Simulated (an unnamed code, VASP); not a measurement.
# Cross-check of C (Graphite 3R) between VASP and the unnamed code

Wanted: the spread between two codes on one cell, functional and k mesh. The cell is taken from a series of runs on this material, whose earlier steps may have relaxed, scaled, displaced or heated it; both programs get it as it stands.

Main program and level: unnamed code; plane waves, with VASP 6.6.1 beside it; LDA.

## (1) Starting point

It takes space group R-3m (No. 166, trigonal). Conventional cell: a = 2.449 Å, b = 2.449 Å, c = 10.011 Å, α = 90.00°, β = 90.00°, γ = 120.00°. Nearest to C lie 3 C at 1.41 Å.

Structure file:

```cif
data_structure
_symmetry_space_group_name_H-M 'R-3m:H'
_symmetry_Int_Tables_number 166
_cell_length_a 2.4487
_cell_length_b 2.4487
_cell_length_c 10.0115
_cell_angle_alpha 90.000
_cell_angle_beta 90.000
_cell_angle_gamma 120.000
_cell_volume 51.99
loop_
_atom_site_label
_atom_site_type_symbol
_atom_site_symmetry_multiplicity
_atom_site_Wyckoff_symbol
_atom_site_fract_x
_atom_site_fract_y
_atom_site_fract_z
_atom_site_occupancy
C1 C 6 c 0.66667 0.33333 0.16672 1
```

## (2) the unnamed code: zone-centre phonons, LDA

Unnamed-code runs on norm-conserving files, of PseudoDojo where its log says so.

Second derivatives magnify differences that forces hide, and they need a tight electronic threshold.

File input.yaml:

```yaml
crystal:
  lattice:
    - [1.224364771, 0.7068873301, 3.3371646871]
    - [-1.224364771, 0.7068873301, 3.3371646871]
    - [0.0, -1.4137746602, 3.3371646871]
  atoms:
    - { symbol: C, position: [0.8333827342, 0.8333827342, 0.8333827342] }
    - { symbol: C, position: [0.1666172658, 0.1666172658, 0.1666172658] }
kpoints:
  mp_grid: { grid: [16, 16, 16] }
hamiltonian:
  xc: lda
  pseudopotentials: { kind: nc }
scf:
  occupations: { method: fixed }
output:
  eigenvalues: true
phonons:
  method: dfpt
  dielectric: true
  rigid_motions: translations
  qmesh: [2, 2, 2]
  temperatures: { t_max: 1000, t_step: 50 }
  qpath:
    path:
      - [[0.0, 0.0, 0.0], [0.5, 0.5, 0.5], [0.80342075, 0.19657925, 0.5]]
      - [[0.5, -0.19657925, 0.19657925], [0.5, 0.0, 0.0], [0.0, 0.0, 0.0], [0.34828962, -0.34828962, 0.0]]
      - [[0.65171038, 0.0, 0.34828962], [0.5, 0.0, 0.5], [0.0, 0.0, 0.0]]
    npoints: 10
```

On the command line:

```sh
> dft run input.yaml --threads 4 --pin off --max-ram 7168MiB --backend cpu --events-out ev --progress --plain --runs-dir out
```

Log:

```text
Engine: dft, aarch64-unknown-linux-gnu
Pseudopotentials: kind: nc
Pseudopotential: C, nc, valence charge 4, recommended cutoff 1115.666836 eV (normal), C.nc.paw (PseudoDojo's, or run here from an input of PseudoDojo's: the run reads no file of this project's for it)
Functional definition: SPW92
  exchange = slater_x
  correlation = pw_c
Crystal: 2 atoms, lattice volume = 17.330 Å³
Basis set: ecut = 1115.666836 eV, 1465 PW (Γ), exchange–correlation on 80×80×80 points (8 copies of the dense FFT grid, shifted against one another)
Bands: 8, of which v1, the nominal top of the filled ones, is band 4 counted from 1 (3 counted from 0)
Symmetry: 12 space group operations
k-points: 1098 of 4096 (irreducible under 2 space group operations, time reversal used)
Non-local potential: C, projectors of the file, l = 0: 2, l = 1: 2
Initial density: superposition of atomic densities (chi_scale 0.1, normalization cell)
Initial wavefunctions: pseudopotential atomic-orbital guess
Functional: x = slater, c = lda
SCF iter   1: F=—  HF=-329.624307 eV  |F-HF|=—  |Δ(HF+E_count)|=         —  Δρ=1.38e-1  dr2=2.87e0  ethr=3.10e-3  ⟨swp⟩=5.7  Hψ=63069  notcnv=0  defer=2046
preconditioner: auto → none  [insulator: Δε(μ)=0.594 eV  Ē_g=19.362 eV  n_scr=2 (ndim 8)  ℏωp=25.2 eV  f_vac=0.000  ε∞_Penn≈2.7]
SCF iter   2: F=—  HF=-328.352525 eV  |F-HF|=—  |Δ(HF+E_count)|=    1.27e0  Δρ=4.68e-2  dr2=2.20e-1  ethr=3.10e-3  ⟨swp⟩=3.0  Hψ=27127  notcnv=0  defer=2129
SCF iter   3: F=—  HF=-328.263423 eV  |F-HF|=—  |Δ(HF+E_count)|=   8.91e-2  Δρ=9.40e-3  dr2=4.44e-3  ethr=2.75e-3  ⟨swp⟩=2.5  Hψ=18888  notcnv=0  defer=2175
SCF iter   4: F=—  HF=-328.262707 eV  |F-HF|=—  |Δ(HF+E_count)|=   7.16e-4  Δρ=4.62e-4  dr2=1.57e-5  ethr=5.55e-5  ⟨swp⟩=2.5  Hψ=15626  notcnv=0  defer=2190
SCF iter   5: F=—  HF=-328.262711 eV  |F-HF|=—  |Δ(HF+E_count)|=   4.13e-6  Δρ=1.25e-4  dr2=7.62e-7  ethr=1.96e-7  ⟨swp⟩=2.5  Hψ=13490  notcnv=0  defer=2173
SCF iter   6: F=—  HF=-328.262711 eV  |F-HF|=—  |Δ(HF+E_count)|=   1.13e-7  Δρ=3.11e-5  dr2=6.51e-8  ethr=9.53e-9  ⟨swp⟩=2.2  Hψ=13009  notcnv=0  defer=1039
SCF iter   7: F=—  HF=-328.262711 eV  |F-HF|=—  |Δ(HF+E_count)|=   2.37e-8  Δρ=7.21e-6  dr2=3.06e-9  ethr=8.14e-10  ⟨swp⟩=2.0  Hψ=12624  notcnv=0  defer=1042
SCF iter   8: F=-328.262711 eV  HF=-328.262711 eV  |F-HF|=4.43e-12  |Δ(HF+E_count)|=   1.06e-9  Δρ=2.18e-7  dr2=5.83e-12  ethr=1.25e-12  ⟨swp⟩=8.9  Hψ=64962  notcnv=0
SCF 1 converged in 8 iterations: F = -328.262711 eV  dr2 = 5.83e-12
NSCF: frozen V_eff on 56 k-points
DFPT response loops at Γ: preconditioner auto → none (the input reference at scf.mixing.eps_inf says where Resta's filter doesn't serve); β = 0.50; Broyden in place of MSR1
── the response to a field inside a basis, on 28×28×28 k-points: an SCF that follows is theirs, and a resumed run solves both again ──
Bands: 5, of which v1, the nominal top of the filled ones, is band 4 counted from 1 (3 counted from 0)
k-points: 2030 of 21952
Initial density: handed on by an earlier stage of this run
Initial wavefunctions: pseudopotential atomic-orbital guess (no wavefunctions were taken with the density)
Eigensolver: Dense (2030 Hₖ)
SCF iter   1: F=—  HF=-328.262341 eV  |F-HF|=—  |Δ(HF+E_count)|=         —  Δρ=1.15e-4  dr2=3.83e-7  ethr=1.00e-1
preconditioner: auto → none  [insulator: Δε(μ)=0.102 eV  Ē_g=13.408 eV  n_scr=2 (ndim 8)  ℏωp=25.2 eV  f_vac=0.000  ε∞_Penn≈4.5]
SCF iter   2: F=-328.262341 eV  HF=-328.262341 eV  |F-HF|=4.30e-8  |Δ(HF+E_count)|=   9.12e-8  Δρ=5.71e-5  dr2=7.28e-8  ethr=4.79e-9
SCF 1 converged in 2 iterations: F = -328.262341 eV  dr2 = 7.28e-8
DFPT response loops at Γ: mixed as the last ones told, above
WARN: field response: inside a basis, on 28×28×28 points, no mesh in reach settles it: take ε∞, Z* and everything formed from them with what they may err, as stated (eps_inf_uncertainty, zstar_uncertainty_e), and compare with field_mesh: kpoints on a denser kpoints.mp_grid
WARN: field response: ε∞ stands inside a basis, on 28×28×28 points; the force constants stand on the 16×16×16 k-mesh, whose period is 0.88 times the interband length at k = (0.1250, 0.4375, -0.1875), direct gap 0.789 eV, under 14: take them and everything formed from them as unconverged, and compare with a denser kpoints.mp_grid
NSCF: frozen V_eff on 417 k-points
NSCF: frozen V_eff on 2196 k-points
DFPT response loops at q = (0, 0, -0.5) (fractional): preconditioner auto → Resta (q_TF=auto, 2.399 Å⁻¹)  ε∞=11.9 (no band partly filled); β = 1.00, the filter's whole step (`scf.mixing.beta` (0.50) is not read by the response loops at its default; to damp them type it under 1.00, their step now; it binds the ground state too); Broyden in place of MSR1
NSCF: frozen V_eff on 4104 k-points
DFPT response loops at q = (0, -0.5, -0.5) (fractional): mixed as the last ones told, above
NSCF: frozen V_eff on 2196 k-points
DFPT response loops at q = (-0.5, -0.5, -0.5) (fractional): mixed as the last ones told, above
SCF converged after 8 iterations
Free energy (F): -328.262711 eV
Harris-Foulkes:  -328.262711 eV  (|F-HF|=4.43e-12)
Internal energy: -328.262711 eV  (E = F + TS)
E sigma→0 (E₀):  -328.262711 eV
Fermi energy:    6.798592 eV
--- Per-component energies (eV) ---
  E_band       = -17.433213
  E_kinetic    = 231.367461
  E_local      = -284.430688  (includes V_loc(G=0)·N_el)
  E_nonlocal   = -18.029048
  E_hartree    = 90.999468
  E_xc         = -116.718560
  E_vxc        = -128.339837  (∫ρ·V_xc dr)
  E_ewald      = -231.451345
  E_smearing   = -0.000000  (= −TS)
  E_closure    = 0.000000  (closes the sum)
  Σ components = -328.262711   (vs F -328.262711, Δ=0.00e0)
--- Band table (eV; the first three rows and the last of 1098) ---
  k-point 0: bands = ["-12.6706", "0.2852", "3.9751", "3.9751", "10.8314", "15.4961", "15.4961", "18.4028"]
  k-point 1: bands = ["-12.5755", "0.3820", "3.6060", "3.7749", "10.9670", "15.5536", "15.8993", "18.0744"]
  k-point 2: bands = ["-12.2910", "0.6716", "2.6080", "3.2581", "11.3736", "15.6268", "17.0181", "17.1633"]
  k-point 1097: bands = ["-12.3396", "-1.8099", "3.9561", "3.9561", "15.4409", "15.4409", "17.1310", "18.6221"]
--- Phonons (Γ-DFPT): 2 representative perturbations + reference, on 1098 of 4096 k-points (Σ response iterations 7) ---
  k mesh reduced under 2 symmetry operations, with k and −k counted as one. Each operation leaves every solved perturbation unchanged. A smaller set is not considered because the run solves the response to a homogeneous field
  ASR residual: 2.013e-4 → 0.000e0 eV/Å²; symmetrization residual: 3.489e-7 eV/Å²
  ASR residual per site (eV/Å²): 2.01e-4 2.01e-4
  Γ frequencies (cm⁻¹): 0.00 0.00 0.00 883.94 1599.75 1599.75
  ε∞ (high-frequency dielectric tensor):
      375.633529     0.000000     0.000000
        0.000000   375.633529    -0.000000
        0.000000    -0.000000    19.659633
  ε⁰ (static dielectric tensor: ions relaxed, cell fixed):
      375.633529     0.000000     0.000000
        0.000000   375.633529    -0.000000
        0.000000    -0.000000    19.659633
  ε⁰ − ε∞ (ionic part):
        0.000000    -0.000000     0.000000
       -0.000000     0.000000     0.000000
        0.000000     0.000000     0.000000
  softest optical mode at Γ: 883.94 cm⁻¹; the repairs (sum rule, projections) moved no ω² at Γ by more than (2.15 cm⁻¹)²
  Born effective charges Z* (e; rows j = field, columns β = displacement):
    site 0:
         0.00000    0.00000    0.00000
         0.00000    0.00000   -0.00000
        -0.00000    0.00000    0.00000
    site 1:
         0.00000    0.00000   -0.00000
         0.00000    0.00000    0.00000
         0.00000    0.00000    0.00000
  Z* charge neutrality: 1.832e-2 e pre-enforcement
  solved inside a basis spanned on kpoints, on 28×28×28 k-points, which do not settle them: ε∞ is read to err by 4.7e1, Z* by 1.8e-2 e (field_mesh: kpoints solves on kpoints)
  optical modes at Γ without the LO–TO term, one row a degenerate level:
      ω (cm⁻¹)  modes    IR ((D/Å)²/amu)
        883.94      1             0.0000
       1599.75      2             0.0000
  optical modes at Γ + LO–TO along q̂ = [1.0000, 0.0000, 0.0000]:
      ω (cm⁻¹)  modes    IR ((D/Å)²/amu)
        883.94      1             0.0000
       1599.75      2             0.0000
  optical modes at Γ + LO–TO along q̂ = [0.0000, 1.0000, 0.0000]:
      ω (cm⁻¹)  modes    IR ((D/Å)²/amu)
        883.94      1             0.0000
       1599.75      2             0.0000
  optical modes at Γ + LO–TO along q̂ = [0.0000, 0.0000, 1.0000]:
      ω (cm⁻¹)  modes    IR ((D/Å)²/amu)
        883.94      1             0.0000
       1599.75      2             0.0000
--- Phonons (arbitrary-q DFPT): 4 irreducible q on the 2×2×2 mesh ---
  q = [0.0000, 0.0000, 0.0000] (star 1, of the zone-centre solve; hermiticity 6.89e-9, symmetrization 4.99e-9): 0.00 0.00 0.00 883.94 1599.75 1599.75
  q = [0.0000, 0.0000, -0.5000] (star 3, 3 solved perturbations on 1098 of 4096 k-point pairs; hermiticity 7.96e-8, symmetrization 8.04e-8): 474.75 625.13 631.01 1348.52 1374.39 1434.60
  q = [0.0000, -0.5000, -0.5000] (star 3, 2 solved perturbations in 3150 linear systems a pass and spin channel, the states on 2052 of 4096 k-point pairs; hermiticity 8.49e-8, symmetrization 2.62e-8): 483.47 625.13 635.06 1347.35 1370.87 1435.23
  q = [-0.5000, -0.5000, -0.5000] (star 1, 2 solved perturbations in 1515 linear systems a pass and spin channel, the states on 1098 of 4096 k-point pairs; hermiticity 2.78e-7, symmetrization 1.23e-7): 41.92 41.92 110.89 889.31 1607.35 1607.35
  sum rule: each row above includes the acoustic sum rule's correction from the zone centre's row sums; it moved no ω² by more than (2.13 cm⁻¹)²
  mesh force constants: q→R imaginary residual 0.00e0; ASR residual 2.013e-4 → 0.000e0 eV/Å²; symmetrization residual 5.684e-14 eV/Å²
  interpolated dispersion: 73 rows × 6 modes
  density of states and harmonic sums: on the 30×30×30 q-mesh, interpolated from the force constants of a 2×2×2 supercell (no non-analytic term)
  largest difference from the sums on the solved wave vectors: F 2.22e-2 eV, S 3.02e-5 and C_V 3.20e-5 eV/K
  zero-point energy: 0.350105 eV/cell   skipped modes (ω ≤ 0): 3   left out of the sums: 1.85e-5 of the cell's modes: C_V's classical limit lies that fraction below 3 k_B per atom; for a crystal, a wire or a layer, F and S can be off by more, and a phonons.interpolated_qmesh denser along its periods is the remedy for the sampling
```

Run time: 3.3 min. Hardware: 4 threads of Arm Neoverse V1, shared host.

The column dr2 measures how far the density is from self-consistency, as an energy; F and HF (Harris–Foulkes) agree once it is small.

(Part 1 of 2 ends here.)

[Lines on the potential files, build, host, timing and source positions are cut from VASP's logs without a mark.]

[Logs are printed without paths, hosts, clocks, repeated set-up lines and the standing remarks that a program may print on its own settings, such as how far it seeks lower states.]

[Hosts, paths, dates, database ids (printed as entryN), source tags and the programs' standing remarks are cut or masked in the printed files.]

[VASP runs that did not converge can be left out without a line of their own.]
